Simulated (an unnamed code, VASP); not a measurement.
# MoP in two plane-wave programs, part 2 of 2

One calculation is typed for both programs; each brings its own data sets. How far apart do they land? The structure shown comes from an earlier run, which isn't shown and may have moved the atoms alone.

VASP 6.6.1 and the unnamed code.

So far: The starting structure; the unnamed code: elastic constants, PBEsol.

## (3) VASP: elastic constants, PBEsol

Level of this step: PBEsol; plane waves and PAW (Mo_sv, P) (VASP).

The same cell, functional, mesh and smearing now go to VASP, with its own data sets.

Lines of VASP's logs that name or quote its potential files are left out.

Contents of INCAR:

```
SYSTEM = MoP
PREC = Accurate
ENCUT = 500
EDIFF = 1E-08
NELM = 120
ISMEAR = -1
SIGMA = 0.15
LREAL = .FALSE.
ALGO = Normal
GGA = PS
NBANDS = 15
LASPH = .TRUE.
LORBIT = 11
LWAVE = .FALSE.
LCHARG = .FALSE.
ISIF = 3
IBRION = 6
NFREE = 2
POTIM = 0.015
NSW = 1
GGA_COMPAT = .FALSE.
KPAR = 2
```

Contents of POSCAR:

```
MoP
1.0
    3.2095550857      0.0000000000      0.0000000000
   -1.6047775429      2.7795562390      0.0000000000
    0.0000000000      0.0000000000      3.1717473250
Mo P
1 1
Direct
    0.0000000000      0.0000000000      0.0000000000
    0.3333333333      0.6666666667      0.5000000000
```

Contents of KPOINTS:

```
Automatic mesh
0
Gamma
18 18 16
0 0 0
```

Potentials, in the order of the species: Mo_sv and P (PBE family, release 64).

Started as:

```sh
mpirun -np 2 vasp_std
```

Numbers of over 12 decimals in the logs are rounded to 6 here.

The log of the run:

```text
[banner, memory and clock lines left out]
running    2 mpi-ranks, on    1 nodes
 distrk:  each k-point on    1 cores,    2 groups
 distr:  one band on    1 cores,    1 groups

 POSCAR found type information on POSCAR MoP
 POSCAR found :  2 types and       2 ions
|                                                                             |
|               ----> ADVICE to this user running VASP <----                  |
|                                                                             |
|     You enforced a specific xc type in the INCAR file but a different       |
|     [... a line on the potential file left out ...]
|     I HOPE YOU KNOW WHAT YOU ARE DOING!                                     |
|                                                                             |

 LDA part: xc-table for (Slater+PW92), standard interpolation
 POSCAR, INCAR and KPOINTS ok, starting setup
 FFT: planning ... GRIDC
 FFT: planning ... GRID_SOFT
 FFT: planning ... GRID
 WAVECAR not read
 entering main loop
       N       E                     dE             d eps       ncg     rms          rms(c)
DAV:   1     0.116032082134E+03    0.11603E+03   -0.98192E+03 10006   0.117E+03
DAV:   2    -0.177563575863E+02   -0.13379E+03   -0.13066E+03 12398   0.325E+02
DAV:   3    -0.201241409883E+02   -0.23678E+01   -0.23513E+01 12083   0.417E+01
DAV:   4    -0.201347035106E+02   -0.10563E-01   -0.10561E-01 12209   0.320E+00
DAV:   5    -0.201347904725E+02   -0.86962E-04   -0.86960E-04 12363   0.275E-01    0.235E+01
DAV:   6    -0.191404205914E+02    0.99437E+00   -0.41409E+00 10977   0.173E+01    0.552E+00
DAV:   7    -0.190956736717E+02    0.44747E-01   -0.18794E-01 10221   0.378E+00    0.411E+00
DAV:   8    -0.190807966681E+02    0.14877E-01   -0.32550E-02 12811   0.138E+00    0.305E-01
DAV:   9    -0.190806794789E+02    0.11719E-03   -0.62659E-04 10844   0.237E-01    0.193E-01
DAV:  10    -0.190806526299E+02    0.26849E-04   -0.21621E-04 12482   0.145E-01    0.299E-02
DAV:  11    -0.190806514354E+02    0.11945E-05   -0.14410E-05 11005   0.363E-02    0.177E-02
DAV:  12    -0.190806513220E+02    0.11341E-06   -0.54526E-07 12370   0.601E-03    0.230E-03
DAV:  13    -0.190806512175E+02    0.10445E-06   -0.21049E-08 10844   0.128E-03    0.591E-04
DAV:  14    -0.190806512048E+02    0.12759E-07   -0.17354E-09  5996   0.343E-04    0.142E-04
DAV:  15    -0.190806512081E+02   -0.33542E-08   -0.45407E-10  5429   0.217E-04
   1 F= -.19080651E+02 E0= -.19051751E+02  d E =-.578011E-01
[... from here on, the cycles between the ionic steps are left out ...]
   2 F= -.19074110E+02 E0= -.19044191E+02  d E =-.598378E-01
  13 F= -.19077006E+02 E0= -.19048123E+02  d E =-.577668E-01
  14 F= -.19079023E+02 E0= -.19050127E+02  d E =-.577925E-01
  15 F= -.19079023E+02 E0= -.19050127E+02  d E =-.577925E-01
  16 F= -.19079047E+02 E0= -.19050123E+02  d E =-.578477E-01
  17 F= -.19079047E+02 E0= -.19050123E+02  d E =-.578477E-01
  18 F= -.19079022E+02 E0= -.19050126E+02  d E =-.577925E-01
  19 F= -.19079022E+02 E0= -.19050126E+02  d E =-.577925E-01
  20 F= -.19079047E+02 E0= -.19050123E+02  d E =-.578477E-01
 Finite differences progress:
  Degree of freedom:  10/ 10
  Displacement:        1/  2
  Total:              19/ 20
 bond charge predicted
       N       E                     dE             d eps       ncg     rms          rms(c)
DAV:   1    -0.190793214949E+02   -0.27466E-03   -0.29158E-01 16374   0.239E+00    0.220E-01
DAV:   2    -0.190791999431E+02    0.12155E-03   -0.81143E-03 18614   0.612E-01    0.737E-02
DAV:   3    -0.190790464404E+02    0.15350E-03   -0.50137E-04 18125   0.158E-01    0.257E-02
DAV:   4    -0.190790479397E+02   -0.14993E-05   -0.44977E-05 19118   0.525E-02    0.165E-02
DAV:   5    -0.190790469484E+02    0.99131E-06   -0.14296E-06 18446   0.148E-02    0.281E-03
DAV:   6    -0.190790468463E+02    0.10214E-06   -0.34079E-07 19181   0.436E-03    0.139E-03
DAV:   7    -0.190790468447E+02    0.15634E-08   -0.44373E-08 16527   0.198E-03
  21 F= -.19079047E+02 E0= -.19050123E+02  d E =-.578477E-01
 Finite differences progress:
  Degree of freedom:  10/ 10
  Displacement:        2/  2
  Total:              20/ 20
```

OUTCAR, selected parts (step 3):

```text
ion  position               nearest neighbor table
   1  0.000  0.000  0.000-   2 2.44   2 2.44   2 2.44   2 2.44   2 2.44   2 2.44
   2  0.333  0.667  0.500-   1 2.44   1 2.44   1 2.44   1 2.44   1 2.44   1 2.44

  LATTYP: Found a hexagonal cell.
 ALAT       =     3.2095550857
 C/A-ratio  =     0.9882202487

 Subroutine GETGRP returns: Found 12 space group operations
 (whereof 12 operations were pure point group operations)

The static configuration has the point symmetry D_3h.

 Found    333 irreducible k-points:

   k-points           NKPTS =    333   k-points in BZ     NKDIM =    333   number of bands    NBANDS=     15

   dimension x,y,z NGX =    24 NGY =   24 NGZ =   24
   dimension x,y,z NGXF=    48 NGYF=   48 NGZF=   48

   ENCUT  =  500.0 eV  36.75 Ry    6.06 a.u.   5.85  5.85  5.78*2*pi/ulx,y,z

   NELECT =      19.0000    total number of electrons

 k-points in reciprocal lattice and weights: Automatic mesh
   0.00000000  0.00000000  0.00000000       0.000
   0.05555556 -0.00000000  0.00000000       0.001
   0.11111111 -0.00000000  0.00000000       0.001
   0.16666667 -0.00000000  0.00000000       0.001
   0.22222222  0.00000000  0.00000000       0.001
   0.27777778 -0.00000000  0.00000000       0.001
   0.33333333 -0.00000000  0.00000000       0.001
   0.38888889 -0.00000000  0.00000000       0.001
   0.44444444  0.00000000  0.00000000       0.001
[...]
0.33333333  0.27777778  0.50000000       0.002
   0.33333333  0.33333333  0.50000000       0.000

 average (electrostatic) potential at core
       1 -69.5459       2 -77.0497

 E-fermi :  12.0584

 k-point     1 :       0.0000    0.0000    0.0000
  band No.  band energies     occupation
    ...
      5      -1.9773      2.00000
      6       7.7309      2.00000
      7       8.6731      2.00000
      8       8.6731      2.00000
      9      11.3893      1.97715
     10      12.3332      0.27605
     11      12.3332      0.27605
     12      16.2629      0.00000
     13      16.2629      0.00000
     14      17.5876      0.00000
    ...

 k-point     2 :       0.0556   -0.0000    0.0000
  band No.  band energies     occupation
    ...
      5      -1.9189      2.00000
      6       7.7125      2.00000
      7       8.6071      2.00000
      8       8.7239      2.00000
      9      10.9911      1.99838
     10      12.3091      0.31656
     11      12.7761      0.01657
     12      15.9963      0.00000
     13      16.1419      0.00000
     14      17.8030      0.00000
    ...

 k-point     3 :       0.1111   -0.0000    0.0000
  band No.  band energies     occupation
    ...
      5      -1.7466      2.00000
      6       7.5848      2.00000
      7       8.5062      2.00000
      8       8.8730      2.00000
      9      10.3786      1.99997
     10      12.2407      0.45751
     11      13.5166      0.00012
     12      15.3727      0.00000
     13      15.8323      0.00000
     14      18.3415      0.00000
    ...

  Total        0.0609198      0.0609198      0.0726742     -0.0000000      0.0000000      0.0000000
  in kB        3.4494499      3.4494499      4.1150226     -0.0000000      0.0000000      0.0000000
  external PRESSURE =       3.6713075 kB  Pullay stress =       0.0000000 kB

  energy-cutoff  :      500.00
  volume of cell :       28.30
      direct lattice vectors                 reciprocal lattice vectors
     3.209555086  0.000000000  0.000000000     0.311569664  0.179884829  0.000000000
    -1.604777543  2.779556239  0.000000000     0.000000000  0.359769659  0.000000000
     0.000000000  0.000000000  3.171747325     0.000000000  0.000000000  0.315283627

 POSITION                                       TOTAL-FORCE (eV/Angst)
 -----------------------------------------------------------------------------------
      0.00000      0.00000      0.00000         0.000000     -0.000000     -0.213850
     -0.00000      1.85304      1.57087        -0.000000      0.000000      0.213850
 -----------------------------------------------------------------------------------
    total drift:                               -0.000000     -0.000000      0.000104

  FREE ENERGIE OF THE ION-ELECTRON SYSTEM (eV)
  ---------------------------------------------------
  free  energy   TOTEN  =       -19.0790468447 eV

  energy  without entropy=      -19.0211991156  energy(sigma->0) =      -19.05012298

  SYMMETRIZED ELASTIC MODULI (kBar)
 Direction    XX          YY          ZZ          XY          YZ          ZX
 --------------------------------------------------------------------------------
 XX        3844.8343   1082.9450   1692.3964     -0.0000     -0.0000      0.0000
 YY        1082.9450   3844.8343   1692.3964     -0.0000     -0.0000     -0.0000
 ZZ        1692.3964   1692.3964   5112.0528     -0.0000      0.0000     -0.0000
 XY          -0.0000     -0.0000     -0.0000   1380.9446      0.0000     -0.0000
 YZ          -0.0000     -0.0000      0.0000      0.0000   1841.3602     -0.0000
 ZX          -0.0000      0.0000     -0.0000      0.0000     -0.0000   1841.3600
 --------------------------------------------------------------------------------

 Eigenvectors and eigenvalues of the dynamical matrix
 ----------------------------------------------------

   1 f  =   12.329761 THz    77.470170 2PiTHz  411.276542 cm-1    50.991769 meV
             X         Y         Z           dx          dy          dz
      0.000000  0.000000  0.000000    -0.465632    0.164898    0.000000
     -0.000000  1.853037  1.585874     0.819603   -0.290253    0.000000

   2 f  =   12.329761 THz    77.470170 2PiTHz  411.276542 cm-1    50.991769 meV
             X         Y         Z           dx          dy          dz
      0.000000  0.000000  0.000000    -0.164898   -0.465632   -0.000000
     -0.000000  1.853037  1.585874     0.290253    0.819603    0.000000

   3 f  =   12.199829 THz    76.653789 2PiTHz  406.942506 cm-1    50.454418 meV
             X         Y         Z           dx          dy          dz
      0.000000  0.000000  0.000000    -0.000000    0.000000   -0.494029
     -0.000000  1.853037  1.585874     0.000000    0.000000    0.869445

   4 f/i=    0.000137 THz     0.000863 2PiTHz    0.004584 cm-1     0.000568 meV
             X         Y         Z           dx          dy          dz
      0.000000  0.000000  0.000000     0.000000   -0.000000    0.869445
     -0.000000  1.853037  1.585874    -0.000000    0.000000    0.494029

   5 f/i=    0.000721 THz     0.004531 2PiTHz    0.024052 cm-1     0.002982 meV
             X         Y         Z           dx          dy          dz
      0.000000  0.000000  0.000000    -0.869352    0.014916    0.000000
     -0.000000  1.853037  1.585874    -0.493896    0.008474    0.000000

   6 f/i=    0.000721 THz     0.004531 2PiTHz    0.024052 cm-1     0.002982 meV
             X         Y         Z           dx          dy          dz
      0.000000  0.000000  0.000000    -0.014916   -0.869352   -0.000000
     -0.000000  1.853037  1.585874    -0.008474   -0.493896    0.000000

 ELASTIC MODULI CONTR FROM IONIC RELAXATION (kBar)
 Direction    XX          YY          ZZ          XY          YZ          ZX
 --------------------------------------------------------------------------------
 XX        -242.2822    242.2822      0.0000      0.0000      0.0000     -0.0000
 YY         242.2822   -242.2822      0.0000      0.0000      0.0000      0.0000
 ZZ           0.0000      0.0000     -0.0000     -0.0000      0.0000      0.0000
 XY           0.0000      0.0000     -0.0000   -242.2822      0.0000     -0.0000
 YZ           0.0000      0.0000      0.0000      0.0000      0.0000      0.0000
 ZX          -0.0000      0.0000      0.0000     -0.0000      0.0000     -0.0000
 --------------------------------------------------------------------------------

 TOTAL ELASTIC MODULI (kBar)
 Direction    XX          YY          ZZ          XY          YZ          ZX
 --------------------------------------------------------------------------------
 XX        3602.5521   1325.2272   1692.3964     -0.0000     -0.0000     -0.0000
 YY        1325.2272   3602.5521   1692.3964     -0.0000     -0.0000     -0.0000
 ZZ        1692.3964   1692.3964   5112.0528     -0.0000      0.0000     -0.0000
 XY          -0.0000     -0.0000     -0.0000   1138.6624      0.0000     -0.0000
 YZ          -0.0000     -0.0000      0.0000      0.0000   1841.3602     -0.0000
 ZX          -0.0000      0.0000     -0.0000     -0.0000     -0.0000   1841.3600
 --------------------------------------------------------------------------------

 total charge
# of ion       s       p       d       tot
------------------------------------------
    1        2.279   6.200   4.161  12.640
    2        1.010   1.513   0.000   2.523
--------------------------------------------------
tot          3.289   7.713   4.161  15.163

[... 3 further parts left out ...]
```

CONTCAR:

```
MoP
   1.00000000000000
     3.2095550856999999    0.0000000000000000    0.0000000000000000
    -1.6047775429000000    2.7795562390000002    0.0000000000000000
     0.0000000000000000    0.0000000000000000    3.1717473250000001
  Mo              P
     1     1
Direct
     0.0000000000000000    0.0000000000000000    0.0000000000000000
     0.3333333332999971    0.6666666667000031    0.4952707455976180
```

This run has no spin polarisation. Its electron count is odd, so without a moment it is a metal by construction.

Levels, forces or a CONTCAR printed for this step are those of its last displaced cell, not of the structure at rest.

## (4) Side by side

Known differences besides the potentials themselves: the cutoff is 320 eV in the unnamed code and 500 eV in VASP; the unnamed code makes its cores anew for this functional, VASP keeps those of its PBE data sets; VASP takes each elastic constant from one size of strain, the unnamed code from those that its log lists; the unnamed code's log warns that its cutoff lies below the recommended one. Total energies have different zeros and are not compared.

Compared:

```tsv
quantity	unnamed code	VASP	difference
C11 (GPa)	360.5	360.3	+0.07 %
C22 (GPa)	360.5	360.3	+0.07 %
C33 (GPa)	511.4	511.2	+0.03 %
C12 (GPa)	132.4	132.5	-0.09 %
C13 (GPa)	168.9	169.2	-0.22 %
C23 (GPa)	168.9	169.2	-0.22 %
C44 (GPa)	184.2	184.1	+0.03 %
C55 (GPa)	184.2	184.1	+0.03 %
C66 (GPa)	114.1	113.9	+0.16 %
```

## (5) Summary of results

| Item | Value |
| --- | --- |
| difference in C13 (elastic constants, PBEsol) | -0.22 % |

What this shows: The difference in C13 is -0.22 % (elastic constants, PBEsol), within the 5 % picked in this series as the mark of a large difference. Such differences can come from data sets, numerical settings and the points named under the comparisons, not from the functional's error against experiment.

[Lines on the potential files, build, host, timing and source positions are cut from VASP's logs without a mark.]

[Logs are printed without paths, hosts, clocks, repeated set-up lines and the standing remarks that a program may print on its own settings, such as how far it seeks lower states.]

[Hosts, paths, dates, database ids (printed as entryN), source tags and the programs' standing remarks are cut or masked in the printed files.]

[VASP runs that did not converge can be left out without a line of their own.]
